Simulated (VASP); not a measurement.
# SrMg3 (P1) in VASP: single point with PBEsol

Aim: the single point of SrMg3 with PBEsol.

Everything below comes from runs of VASP 6.6.1. Logs are shortened: lines on timing, memory, paths and dates and some standing lists are left out, and cuts for length are marked.

**1. The cell of the first run**

The typed cell holds 4 atoms: a = 4.943 Å, b = 4.943 Å, c = 4.943 Å, α = 90.00°, β = 90.00°, γ = 90.00°.

**2. Single point, PBEsol**

The input, POSCAR:

```
SrMg3
1.0
    4.9425300000      0.0000000000      0.0000000000
    0.0000000000      4.9425300000      0.0000000000
    0.0000000000      0.0000000000      4.9425300000
Sr Mg
1 3
Direct
    0.9962000000      0.9957600000      0.0072400000
    0.4879300000      0.5032800000      0.9959900000
    0.5099600000      0.9790800000      0.4888300000
    0.9881100000      0.4949600000      0.5056000000
```

The input, INCAR.step1:

```
SYSTEM = SrMg3
PREC = Accurate ; ENCUT = 520
EDIFF = 1E-6 ; ISMEAR = -1
SIGMA = 0.1 ; LREAL = .FALSE.
LASPH = .TRUE. ; NELM = 120
ALGO = Normal ; ISIF = 2
LWAVE = .FALSE. ; LCHARG = .TRUE.
GGA = PS ; NBANDS = 16
GGA_COMPAT = .FALSE. ; NEDOS = 2001
LORBIT = 11
```

The input, KPOINTS.step1:

```
Automatic mesh
0
G
  4 4 4
  0 0 0
```

The input, INCAR.step2:

```
SYSTEM = SrMg3
PREC = Accurate ; ENCUT = 520
EDIFF = 1E-6 ; ISMEAR = -5
SIGMA = 0.1 ; LREAL = .FALSE.
LASPH = .TRUE. ; NELM = 120
ALGO = Normal ; ISIF = 2
LWAVE = .FALSE. ; LCHARG = .FALSE.
GGA = PS ; LORBIT = 11
NEDOS = 1001 ; ICHARG = 11
GGA_COMPAT = .FALSE.
```

The input, KPOINTS.step2:

```
Automatic mesh
0
G
  6 6 6
  0 0 0
```

Potentials or basis: VASP PAW PBE potentials, release 64 (Sr_sv, Mg).

Command:

```bash
$ cat potpaw_PBE.64/Sr_sv/POTCAR potpaw_PBE.64/Mg/POTCAR > POTCAR
$ cp INCAR.step1 INCAR
$ cp KPOINTS.step1 KPOINTS
$ mpirun -np 1 vasp_std > vasp.out
$ cp INCAR.step2 INCAR
$ cp KPOINTS.step2 KPOINTS
$ mpirun -np 1 vasp_std > vasp.out
```

OUTCAR:

```text
SYSTEM = SrMg3
   PREC = Accurate
   ENCUT = 520
   EDIFF = 1E-6
   ISMEAR = -5
   LREAL = .FALSE.
   LASPH = .TRUE.
   NELM = 120
   ISIF = 2
   GGA = PS
   LORBIT = 11
   ICHARG = 11

 ion  position               nearest neighbor table
   1  0.996  0.996  0.007-   3 3.38   2 3.44   3 3.48   4 3.49   4 3.49   2 3.49   4 3.50   2 3.50
                             4 3.50   3 3.51   2 3.55   3 3.61
   2  0.488  0.503  0.996-   3 3.39   3 3.44   1 3.44   4 3.46   4 3.46   1 3.49   1 3.50   4 3.53
                             4 3.53   1 3.55   3 3.56   3 3.61
   3  0.510  0.979  0.489-   4 3.36   1 3.38   2 3.39   2 3.44   4 3.48   1 3.48   1 3.51   4 3.52
                             2 3.56   2 3.61   1 3.61   4 3.63
   4  0.988  0.495  0.506-   3 3.36   2 3.46   2 3.46   3 3.48   1 3.49   1 3.49   1 3.50   1 3.50
                             3 3.52   2 3.53   2 3.53   3 3.63

  LATTYP: Found a simple cubic cell.
 ALAT       =     4.9425300000

  Lattice vectors:

 A1 = (   4.9425300000,   0.0000000000,   0.0000000000)
 A2 = (   0.0000000000,   4.9425300000,   0.0000000000)
 A3 = (   0.0000000000,   0.0000000000,   4.9425300000)

Analysis of symmetry for initial positions (statically):
=====================================================================
 Subroutine PRICEL returns:
 Original cell was already a primitive cell.

 Routine SETGRP: Setting up the symmetry group for a
 simple cubic supercell.

 Subroutine GETGRP returns: Found  1 space group operations
 (whereof  1 operations were pure point group operations)
 out of a pool of 48 trial point group operations.

The static configuration has the point symmetry C_1 .

Analysis of symmetry for dynamics (positions and initial velocities):
=====================================================================
 Subroutine PRICEL returns:
 Original cell was already a primitive cell.

 Routine SETGRP: Setting up the symmetry group for a
 simple cubic supercell.

 Subroutine GETGRP returns: Found  1 space group operations
 (whereof  1 operations were pure point group operations)
 out of a pool of 48 trial point group operations.

The dynamic configuration has the point symmetry C_1 .

 Subroutine INISYM returns: Found  1 space group operations
 (whereof  1 operations are pure point group operations),
 and found     1 'primitive' translations

----------------------------------------------------------------------------------------

                                     Primitive cell

  volume of cell :     120.7391

  direct lattice vectors                    reciprocal lattice vectors
     4.942530000  0.000000000  0.000000000     0.202325530  0.000000000  0.000000000
     0.000000000  4.942530000  0.000000000     0.000000000  0.202325530  0.000000000
     0.000000000  0.000000000  4.942530000     0.000000000  0.000000000  0.202325530

  length of vectors
     4.942530000  4.942530000  4.942530000     0.202325530  0.202325530  0.202325530

  position of ions in fractional coordinates (direct lattice)
     0.996200000  0.995760000  0.007240000
     0.487930000  0.503280000  0.995990000
     0.509960000  0.979080000  0.488830000
     0.988110000  0.494960000  0.505600000

  ion indices of the primitive-cell ions
   primitive index   ion index
                 1           1
                 2           2
                 3           3
                 4           4

----------------------------------------------------------------------------------------

 KPOINTS: Automatic mesh

Automatic generation of k-mesh.
 Grid dimensions read from file:
 generate k-points for:    6    6    6

 Generating k-lattice:

  Cartesian coordinates                     Fractional coordinates (reciprocal lattice)
     0.033720922  0.000000000  0.000000000     0.166666667  0.000000000  0.000000000
     0.000000000  0.033720922  0.000000000     0.000000000  0.166666667  0.000000000
     0.000000000  0.000000000  0.033720922     0.000000000  0.000000000  0.166666667

  Length of vectors
     0.033720922  0.033720922  0.033720922

  Shift w.r.t. Gamma in fractional coordinates (k-lattice)
     0.000000000  0.000000000  0.000000000

 TETIRR: Found    648 inequivalent tetrahedra from     1296

 Subroutine IBZKPT returns following result:
 ===========================================

 Found    112 irreducible k-points:

 Following reciprocal coordinates:
            Coordinates               Weight
  0.000000  0.000000  0.000000      1.000000
  0.166667  0.000000  0.000000      2.000000
  0.000000  0.166667  0.000000      2.000000
  0.000000  0.000000  0.166667      2.000000
  0.333333  0.000000  0.000000      2.000000
  0.000000  0.333333  0.000000      2.000000
[... 16 lines left out ...]
  0.000000 -0.333333  0.166667      2.000000
 -0.166667  0.000000  0.333333      2.000000
 [... further k-points ...]
   k-points           NKPTS =    112   k-points in BZ     NKDIM =    112   number of bands    NBANDS=     12
   number of dos      NEDOS =   1001   number of ions     NIONS =      4
   total plane-waves  NPLWV =  64000
   dimension x,y,z NGX =    40 NGY =   40 NGZ =   40
   dimension x,y,z NGXF=    80 NGYF=   80 NGZF=   80
   ions per type =               1   3
   NGX,Y,Z   is equivalent  to a cutoff of  13.45, 13.45, 13.45 a.u.
   NGXF,Y,Z  is equivalent  to a cutoff of  26.91, 26.91, 26.91 a.u.
 SYSTEM =  SrMg3
   PREC   = accura    normal or accurate (medium, high low for compatibility)
   ISTART =      0    job   : 0-new  1-cont  2-samecut
   ICHARG =     11    charge: 1-file 2-atom 10-const
   ISPIN  =      1    spin polarized calculation?
   LNONCOLLINEAR =      F non collinear calculations
   LSORBIT =      F    spin-orbit coupling
   LASPH  =      T    aspherical Exc in radial PAW
   ENCUT  =  520.0 eV  38.22 Ry    6.18 a.u.   9.19  9.19  9.19*2*pi/ulx,y,z
   NELM   =    120;   NELMIN=  2; NELMDL=  0     # of ELM steps
   EDIFF  = 0.1E-05   stopping-criterion for ELM
   LREAL  =      F    real-space projection
   EDIFFG = 0.1E-04   stopping-criterion for IOM
   NSW    =      0    number of steps for IOM
   IBRION =     -1    ionic relax: 0-MD 1-quasi-New 2-CG
   NFREE  =      0    steps in history (QN), initial steepest desc. (CG)
   ISIF   =      2    stress and relaxation
   ISYM   =      2    0-nonsym 1-usesym 2-fastsym
   POTIM  = 0.5000    time-step for ionic-motion
   TEBEG  =    0.0;   TEEND  =   0.0 temperature during run
   PSTRESS=    0.0 pullay stress
   NELECT =      16.0000    total number of electrons
   NUPDOWN=      -1.0000    fix difference up-down
   EMIN   =  10.00;   EMAX   =-10.00  energy-range for DOS
   EFERMI =   0.00;   METHOD = LEGACY
   ISMEAR =    -5;   SIGMA  =   0.10  broadening in eV -4-tet -1-fermi 0-gaus
   EFERMI_NEDOS =   21; number of points for ismear=-14 and -15
   IALGO  =     38    algorithm
   IMIX   =      4    mixing-type and parameters
     AMIX     =   0.40;   BMIX     =  1.00
     AMIX_MAG =   1.60;   BMIX_MAG =  1.00
  volume/ion in A,a.u.               =      30.18       203.70
  Fermi-wavevector in a.u.,A,eV,Ry     =   0.834639  1.577240  9.478129  0.696623
  Thomas-Fermi vector in A             =   1.948064
   LORBIT       =     11    0 simple, 1 ext, 2 COOP (PROOUT), +10 PAW based schemes
   GGA     = PS    functional components
   LHFCALC =     F    Hartree Fock is set to
   AEXX    =    0.0000 exact exchange contribution
   IVDW    =     0    specifies the selected vdW correction
   LEPSILON=     F    determine dielectric tensor
   LRPA    =     F    only Hartree local field effects (RPA)
 non-spin polarized calculation
 Fermi weights with tetrahedron method with Bloechl corrections
  energy-cutoff  :      520.00
  volume of cell :      120.74
 maximum number of plane-waves:      3268
 NGX is ok and might be reduce to    40

 number of electron      16.0000000 magnetization

 Free energy of the ion-electron system (eV)
  ---------------------------------------------------
  ext. energy  EPLUGINS =         0.00000000
  ---------------------------------------------------
  free energy    TOTEN  =        -6.90348429 eV

  energy without entropy =       -6.90348429  energy(sigma->0) =       -6.90348429

 E-fermi :   1.9429     XC(G=0):  -8.1908

 val. band max:        2.2498963069   @ k =   0.5000   0.0000   0.0000
 cond. band min:       1.7784975164   @ k =  -0.1667  -0.3333   0.3333
 fundamental gap:     -0.4713987905
 Fermi energy:         1.9428513927

 k-point     1 :       0.0000    0.0000    0.0000
  band No.  band energies     occupation
      1     -33.5368      2.00000
      2     -15.6118      2.00000
      3     -15.6094      2.00000
      4     -15.6089      2.00000
      5      -3.6193      2.00000
      6       1.3788      2.00000
      7       1.3871      2.00000
      8       2.3702      0.02832
      9       2.3736      0.00000
     10       2.3806      0.00000
     11       4.2083      0.00000
     12       4.8074      0.00000

 k-point     2 :       0.1667    0.0000    0.0000
  band No.  band energies     occupation
      1     -33.5366      2.00000
      2     -15.6194      2.00000
      3     -15.6092      2.00000
      4     -15.6086      2.00000
      5      -3.4291      2.00000
      6       0.4923      2.00000
      7       1.5361      2.00000
      8       2.3581      0.03564
      9       2.3684      0.00000
     10       2.8031      0.00000
     11       4.5797      0.00000
     12       4.5896      0.00000
[... 316 lines left out ...]
 k-point    24 :      -0.1667    0.0000    0.3333
  band No.  band energies     occupation
      1     -33.5361      2.00000
      2     -15.6346      2.00000
      3     -15.6167      2.00000
      4     -15.6066      2.00000
      5      -2.6994      2.00000
      6      -0.6596      2.00000
      7       1.0273      2.00000
      8       2.2992      0.43512
      9       2.4425     -0.01021
     10       3.5505      0.00000
     11       3.8604      0.00000
     12       4.4011      0.00000

 [... further k-points ...]

------------------------ aborting loop because EDIFF is reached ----------------------------------------

  FORCE on cell =-STRESS in cart. coord.  units (eV):
  Direction    XX          YY          ZZ          XY          YZ          ZX
  --------------------------------------------------------------------------------------
  -------------------------------------------------------------------------------------
  Total       -0.6088468     -0.6874186     -0.5990720     -0.0549040      0.0133484     -0.0165945
  in kB       -8.0792428     -9.1218704     -7.9495334     -0.7285621      0.1771300     -0.2202048
  external PRESSURE =      -8.3835488 kB  Pullay stress =       0.0000000 kB

 VOLUME and BASIS-vectors are now :
 -----------------------------------------------------------------------------
  energy-cutoff  :      520.00
  volume of cell :      120.74
      direct lattice vectors                 reciprocal lattice vectors
     4.942530000  0.000000000  0.000000000     0.202325530  0.000000000  0.000000000
     0.000000000  4.942530000  0.000000000     0.000000000  0.202325530  0.000000000
     0.000000000  0.000000000  4.942530000     0.000000000  0.000000000  0.202325530

 POSITION                                       TOTAL-FORCE (eV/Angst)
 -----------------------------------------------------------------------------------
      4.92375      4.92157      0.03578         0.038074      0.037296     -0.180922
      2.41161      2.48748      4.92271         0.088417     -0.093357      0.013867
      2.52049      4.83913      2.41606        -0.159062      0.059240      0.175875
      4.88376      2.44635      2.49894         0.032571     -0.003180     -0.008820
 -----------------------------------------------------------------------------------
    total drift:                               -0.001869     -0.003565      0.001157

  FREE ENERGIE OF THE ION-ELECTRON SYSTEM (eV)
  ---------------------------------------------------
  free  energy   TOTEN  =        -6.9034842931 eV

  energy  without entropy=       -6.9034842931  energy(sigma->0) =       -6.90348429

 total charge

# of ion       s       p       d       tot
------------------------------------------
    1        2.036   5.730   0.228   7.994
    2        0.237   0.093   0.006   0.337
    3        0.238   0.092   0.007   0.337
    4        0.237   0.093   0.006   0.337
--------------------------------------------------
tot          2.749   6.008   0.248   9.004
```

It took 3.3 min on 1 thread of Intel Xeon 8481C, shared host; peak memory 0.36 GiB.

What came out:

* Valence electrons inside the program's atomic spheres: Sr 7.99; Mg 0.34

Caveat: the PAW data sets were made with another functional, which shifts forces and pressure a little.
